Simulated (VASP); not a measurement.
# NaMnCl3 (R-3) in VASP: electric field gradients with PBEsol+U

Aim: the electric field gradients of NaMnCl3 with PBEsol+U.

Everything below comes from runs of VASP 6.6.1. Logs are shortened: lines on timing, memory, paths and dates and some standing lists are left out, and cuts for length are marked.

## (1) The cell of the first run

The structure is trigonal, space group R-3 (No. 148). The conventional cell has a = 6.591 Å, b = 6.591 Å, c = 18.627 Å, α = 90.00°, β = 90.00°, γ = 120.00°. Within 3.3 Å of Mn (site symmetry 3) lie 6 Cl at 2.52 to 2.58 Å. Cl (site symmetry 1) has 2 Mn at 2.52 to 2.58 Å and 2 Na at 2.73 to 2.89 Å and 7 Cl at 3.38 to 3.78 Å within 3.8 Å. Na (site symmetry 3) has 6 Cl at 2.73 to 2.89 Å and 1 Mn at 3.65 Å within 3.7 Å.

## (2) Electric field gradients, PBEsol+U, collinear spin, ferromagnetic start

Input file INCAR:

```
  PREC = Accurate
  ENCUT = 520
  EDIFF = 1E-8
  ISMEAR = -1
  SIGMA = 0.02
  LREAL = False
  LASPH = True
  NELM = 150
  ALGO = Normal
  ISIF = 2
  LWAVE = False
  LCHARG = False
  ISPIN = 2
  MAGMOM = 5 5 0 0 0 0 0 0 0 0
  LORBIT = 11
  LMAXMIX = 4
  LDAU = True
  LDAUTYPE = 2
  LDAUL = 2 -1 -1
  LDAUU = 3.9 0 0
  LDAUJ = 0 0 0
  LDAUPRINT = 1
  GGA = PS
  LEFG = True
  NBANDS = 56
  KPAR = 4
```

Input file KPOINTS:

```
Automatic mesh
0
Gamma
  5 5 5
```

Input file POSCAR:

```
NaMnCl3
1.0
    3.2955000000      1.9026578121      6.2090000000
   -3.2955000000      1.9026578121      6.2090000000
    0.0000000000     -3.8053156242      6.2090000000
Mn Cl Na
2 6 2
Direct
    0.6589987335      0.6589987335      0.6589987335
    0.3410012665      0.3410012665      0.3410012665
    0.2844546540      0.9346215586      0.5480322398
    0.9346215586      0.5480322398      0.2844546540
    0.5480322398      0.2844546540      0.9346215586
    0.7155453460      0.0653784414      0.4519677602
    0.0653784414      0.4519677602      0.7155453460
    0.4519677602      0.7155453460      0.0653784414
    0.8551598292      0.8551598292      0.8551598292
    0.1448401708      0.1448401708      0.1448401708
```

Potentials or basis: VASP PAW PBE potentials, release 64 (Mn_pv, Cl, Na_pv).

Run with:

```bash
cat potpaw_PBE.64/Mn_pv/POTCAR potpaw_PBE.64/Cl/POTCAR potpaw_PBE.64/Na_pv/POTCAR > POTCAR
mpirun -np 4 vasp_std > vasp.out
```

OUTCAR:

```text
PREC = Accurate
   ENCUT = 520
   EDIFF = 1E-8
   ISMEAR = -1
   LREAL = False
   LASPH = True
   NELM = 150
   ISIF = 2
   ISPIN = 2
   LORBIT = 11
   GGA = PS

 ion  position               nearest neighbor table
   1  0.659  0.659  0.659-   5 2.52   4 2.52   3 2.52   8 2.58   6 2.58   7 2.58
   2  0.341  0.341  0.341-   8 2.52   7 2.52   6 2.52   5 2.58   3 2.58   4 2.58
   3  0.284  0.935  0.548-   1 2.52   2 2.58
   4  0.935  0.548  0.284-   1 2.52   2 2.58
   5  0.548  0.284  0.935-   1 2.52   2 2.58
   6  0.716  0.065  0.452-   2 2.52   1 2.58
   7  0.065  0.452  0.716-   2 2.52   1 2.58
   8  0.452  0.716  0.065-   2 2.52   1 2.58
   9  0.855  0.855  0.855-
  10  0.145  0.145  0.145-

  LATTYP: Found a trigonal (rhomboedric) cell.
 ALAT       =     7.2823147419
 COS(alpha) =     0.5904247197

  Lattice vectors:

 A1 = (   3.2955000000,   1.9026578121,   6.2090000000)
 A2 = (  -3.2955000000,   1.9026578121,   6.2090000000)
 A3 = (   0.0000000000,  -3.8053156242,   6.2090000000)

Analysis of symmetry for initial positions (statically):
=====================================================================
 Subroutine PRICEL returns:
 Original cell was already a primitive cell.

 Routine SETGRP: Setting up the symmetry group for a
 trigonal (rhombohedral) supercell.

 Subroutine GETGRP returns: Found  6 space group operations
 (whereof  6 operations were pure point group operations)
 out of a pool of 12 trial point group operations.

The static configuration has the point symmetry S_6 .

Analysis of symmetry for dynamics (positions and initial velocities):
=====================================================================
 Subroutine PRICEL returns:
 Original cell was already a primitive cell.

 Routine SETGRP: Setting up the symmetry group for a
 trigonal (rhombohedral) supercell.

 Subroutine GETGRP returns: Found  6 space group operations
 (whereof  6 operations were pure point group operations)
 out of a pool of 12 trial point group operations.

The dynamic configuration has the point symmetry S_6 .

Analysis of structural, dynamic, and magnetic symmetry:
=====================================================================
 Subroutine PRICEL returns:
 Original cell was already a primitive cell.

 Routine SETGRP: Setting up the symmetry group for a
 trigonal (rhombohedral) supercell.

 Subroutine GETGRP returns: Found  6 space group operations
 (whereof  6 operations were pure point group operations)
 out of a pool of 12 trial point group operations.

The overall configuration has the point symmetry S_6 .

 Subroutine INISYM returns: Found  6 space group operations
 (whereof  6 operations are pure point group operations),
 and found     1 'primitive' translations

----------------------------------------------------------------------------------------

                                     Primitive cell

  volume of cell :     233.5904

  direct lattice vectors                    reciprocal lattice vectors
     3.295500000  1.902657812  6.209000000     0.151722045  0.087596764  0.053685510
    -3.295500000  1.902657812  6.209000000    -0.151722045  0.087596764  0.053685510
     0.000000000 -3.805315624  6.209000000     0.000000000 -0.175193527  0.053685510

  length of vectors
     7.282314742  7.282314742  7.282314742     0.183234566  0.183234566  0.183234566

  position of ions in fractional coordinates (direct lattice)
     0.658998733  0.658998733  0.658998733
     0.341001267  0.341001267  0.341001267
     0.284454654  0.934621559  0.548032240
     0.934621559  0.548032240  0.284454654
     0.548032240  0.284454654  0.934621559
     0.715545346  0.065378441  0.451967760
[... 208 lines left out ...]
 cond. band min:       4.7223071103   @ k =   0.0000   0.0000   0.0000
 fundamental gap:      3.9767430959
 Fermi energy:         1.2235246071

 spin component 1

 k-point     1 :       0.0000    0.0000    0.0000
  band No.  band energies     occupation
      1     -48.0651      1.00000
      2     -48.0647      1.00000
      3     -48.0618      1.00000
      4     -48.0618      1.00000
      5     -48.0599      1.00000
      6     -48.0599      1.00000
[... 1277 lines left out ...]
     52       8.5403      0.00000
     53       9.1101      0.00000
 Fermi energy:         1.2235246071

 spin component 2

 k-point     1 :       0.0000    0.0000    0.0000
  band No.  band energies     occupation
      1     -43.1731      1.00000
      2     -43.1725      1.00000
      3     -43.1713      1.00000
      4     -43.1713      1.00000
      5     -43.1685      1.00000
      6     -43.1685      1.00000
[... 1277 lines left out ...]
     52       9.0082      0.00000
     53       9.3683      0.00000
 [bands above 53 left out]

------------------------ aborting loop because EDIFF is reached ----------------------------------------

  FORCE on cell =-STRESS in cart. coord.  units (eV):
  Direction    XX          YY          ZZ          XY          YZ          ZX
  --------------------------------------------------------------------------------------
  -------------------------------------------------------------------------------------
  Total       -0.4176295     -0.4176295     -0.5977257     -0.0000001     -0.0000000      0.0000000
  in kB       -2.8644866     -2.8644866     -4.0997524     -0.0000004     -0.0000000      0.0000000
  external PRESSURE =      -3.2762419 kB  Pullay stress =       0.0000000 kB

 VOLUME and BASIS-vectors are now :
 -----------------------------------------------------------------------------
  energy-cutoff  :      520.00
  volume of cell :      233.59
      direct lattice vectors                 reciprocal lattice vectors
     3.295500000  1.902657812  6.209000000     0.151722045  0.087596764  0.053685510
    -3.295500000  1.902657812  6.209000000    -0.151722045  0.087596764  0.053685510
     0.000000000 -3.805315624  6.209000000     0.000000000 -0.175193527  0.053685510

 POSITION                                       TOTAL-FORCE (eV/Angst)
 -----------------------------------------------------------------------------------
      0.00000      0.00000     12.27517        -0.000000      0.000000      0.045091
      0.00000      0.00000      6.35183        -0.000000      0.000000     -0.045091
     -2.14263      0.23405     10.97198         0.017675      0.015524      0.027806
      1.27401      1.73854     10.97198         0.004606     -0.023069      0.027806
      0.86862     -1.97259     10.97198        -0.022281      0.007545      0.027806
      2.14263     -0.23405      7.65502        -0.017675     -0.015524     -0.027806
     -1.27401     -1.73854      7.65502        -0.004606      0.023069     -0.027806
     -0.86862      1.97259      7.65502         0.022281     -0.007545     -0.027806
      0.00000      0.00000     15.92906        -0.000000      0.000000     -0.023517
      0.00000      0.00000      2.69794        -0.000000      0.000000      0.023517
 -----------------------------------------------------------------------------------
    total drift:                                0.000000     -0.000000      0.000000

  FREE ENERGIE OF THE ION-ELECTRON SYSTEM (eV)
  ---------------------------------------------------
  free  energy   TOTEN  =       -45.4448069078 eV

  energy  without entropy=      -45.4448069077  energy(sigma->0) =      -45.44480691

 Electric field gradients (V/A^2)
---------------------------------------------------------------------
 ion       V_xx      V_yy      V_zz      V_xy      V_xz      V_yz
---------------------------------------------------------------------
   1      -1.118    -1.118     2.236    -0.000    -0.000     0.000
   2      -1.118    -1.118     2.236     0.000    -0.000     0.000
   3      20.777   -17.163    -3.614   -31.111    25.974    27.166
   4      19.265   -15.651    -3.614    31.984    10.539   -36.077
   5     -34.621    38.235    -3.614    -0.873   -36.513     8.911
   6      20.777   -17.163    -3.614   -31.111    25.974    27.166
   7      19.265   -15.651    -3.614    31.984    10.539   -36.077
   8     -34.621    38.235    -3.614    -0.873   -36.513     8.911
   9      -0.207    -0.207     0.414     0.000     0.000    -0.000
  10      -0.207    -0.207     0.414    -0.000     0.000    -0.000
---------------------------------------------------------------------

 Electric field gradients after diagonalization (V/A^2)
 (convention: |V_zz| > |V_xx| > |V_yy|)
----------------------------------------------------------------------
 ion       V_xx      V_yy      V_zz     asymmetry (V_yy - V_xx)/ V_zz
----------------------------------------------------------------------
   1      -1.118    -1.118     2.236       0.000
   2      -1.118    -1.118     2.236       0.000
   3      41.412    17.556   -58.968       0.405
   4      41.412    17.556   -58.968       0.405
   5      41.412    17.556   -58.968       0.405
   6      41.412    17.556   -58.968       0.405
   7      41.412    17.556   -58.968       0.405
   8      41.412    17.556   -58.968       0.405
   9      -0.207    -0.207     0.414       0.000
  10      -0.207    -0.207     0.414       0.000
----------------------------------------------------------------------

           NMR quadrupolar parameters

 Cq : quadrupolar parameter    Cq=e*Q*V_zz/h
 eta: asymmetry parameters     (V_yy - V_xx)/ V_zz
 Q  : nuclear electric quadrupole moment in mb (millibarn)
----------------------------------------------------------------------
 ion       Cq(MHz)       eta       Q (mb)
----------------------------------------------------------------------
   1       0.005       0.000       1.000
   2       0.005       0.000       1.000
   3      -0.143       0.405       1.000
   4      -0.143       0.405       1.000
   5      -0.143       0.405       1.000
   6      -0.143       0.405       1.000
   7      -0.143       0.405       1.000
   8      -0.143       0.405       1.000
   9       0.001       0.000       1.000
  10       0.001       0.000       1.000
----------------------------------------------------------------------

 total charge

# of ion       s       p       d       tot
------------------------------------------
    1        0.195   6.154   4.894  11.243
    2        0.195   6.154   4.894  11.243
    3        1.582   3.541   0.000   5.123
    4        1.582   3.541   0.000   5.123
    5        1.582   3.541   0.000   5.123
    6        1.582   3.541   0.000   5.123
    7        1.582   3.541   0.000   5.123
    8        1.582   3.541   0.000   5.123
    9        0.042   5.980   0.000   6.023
   10        0.042   5.980   0.000   6.023
--------------------------------------------------
tot          9.968  45.513   9.788  65.270

 magnetization (x)

# of ion       s       p       d       tot
------------------------------------------
    1        0.029   0.026   4.550   4.605
    2        0.029   0.026   4.550   4.605
    3        0.004   0.028   0.000   0.032
    4        0.004   0.028   0.000   0.032
    5        0.004   0.028   0.000   0.032
    6        0.004   0.028   0.000   0.032
    7        0.004   0.028   0.000   0.032
    8        0.004   0.028   0.000   0.032
    9        0.001   0.001   0.000   0.002
   10        0.001   0.001   0.000   0.002
--------------------------------------------------
tot          0.087   0.221   9.100   9.408
```

Run time: 4.4 min. Hardware: 4 MPI ranks of Intel Xeon Platinum 8375C at 2.90GHz (Ice Lake), shared host; peak memory 0.77 GiB.

What came out:

```yaml
Free_energy: -45.4448 eV
Pressure: -0.3 GPa
Largest_force: 0.045 eV/Å
Band_gap_on_the_k_mesh: 3.98 eV (least direct gap 4.01 eV)
Net_moment: 10.00 μB per cell
Site_moments: Mn +4.61; Cl +0.03; Na +0.00 μB
Largest_electric_field_gradient_by_atom: Mn +2.2; Cl -59.0; Na +0.4 V/Å²
Valence_electrons_inside_the_program's_atomic_spheres: Mn 11.24; Cl 5.12; Na 6.02
```

Forces in eV/Å, atoms in the order of the input:
```
Mn   0.000  0.000  0.045
Mn   0.000  0.000 -0.045
Cl   0.018  0.016  0.028
Cl   0.005 -0.023  0.028
Cl  -0.022  0.008  0.028
Cl  -0.018 -0.016 -0.028
Cl  -0.005  0.023 -0.028
Cl   0.022 -0.008 -0.028
Na   0.000  0.000 -0.024
Na   0.000  0.000  0.024
```

Electric field gradients, principal values (V/Å²):
| atom | least | middle | greatest (by size) |
| --- | --- | --- | --- |
| 1 Mn | -1.118 | -1.118 | 2.236 |
| 2 Mn | -1.118 | -1.118 | 2.236 |
| 3 Cl | 17.556 | 41.412 | -58.968 |
| 4 Cl | 17.556 | 41.412 | -58.968 |
| 5 Cl | 17.556 | 41.412 | -58.968 |
| 6 Cl | 17.556 | 41.412 | -58.968 |
| 7 Cl | 17.556 | 41.412 | -58.968 |
| 8 Cl | 17.556 | 41.412 | -58.968 |
| 9 Na | -0.207 | -0.207 | 0.414 |
| 10 Na | -0.207 | -0.207 | 0.414 |

Eigenvalues of the final occupation matrices:
```tsv
site	spin	trace	eigenvalues
site 1 d	1	4.74	0.94 0.94 0.94 0.96 0.96
site 1 d	2	0.18	0.01 0.01 0.01 0.07 0.07
site 2 d	1	4.74	0.94 0.94 0.94 0.96 0.96
site 2 d	2	0.18	0.01 0.01 0.01 0.07 0.07
```

Caveat: without QUAD_EFG the Cq values of the log hold for a quadrupole moment of 1 mb, not for the nuclei; the PAW data sets were made with another functional, which shifts forces and pressure a little; the run started ferromagnetic, and an antiferromagnetic order may lie lower in energy.
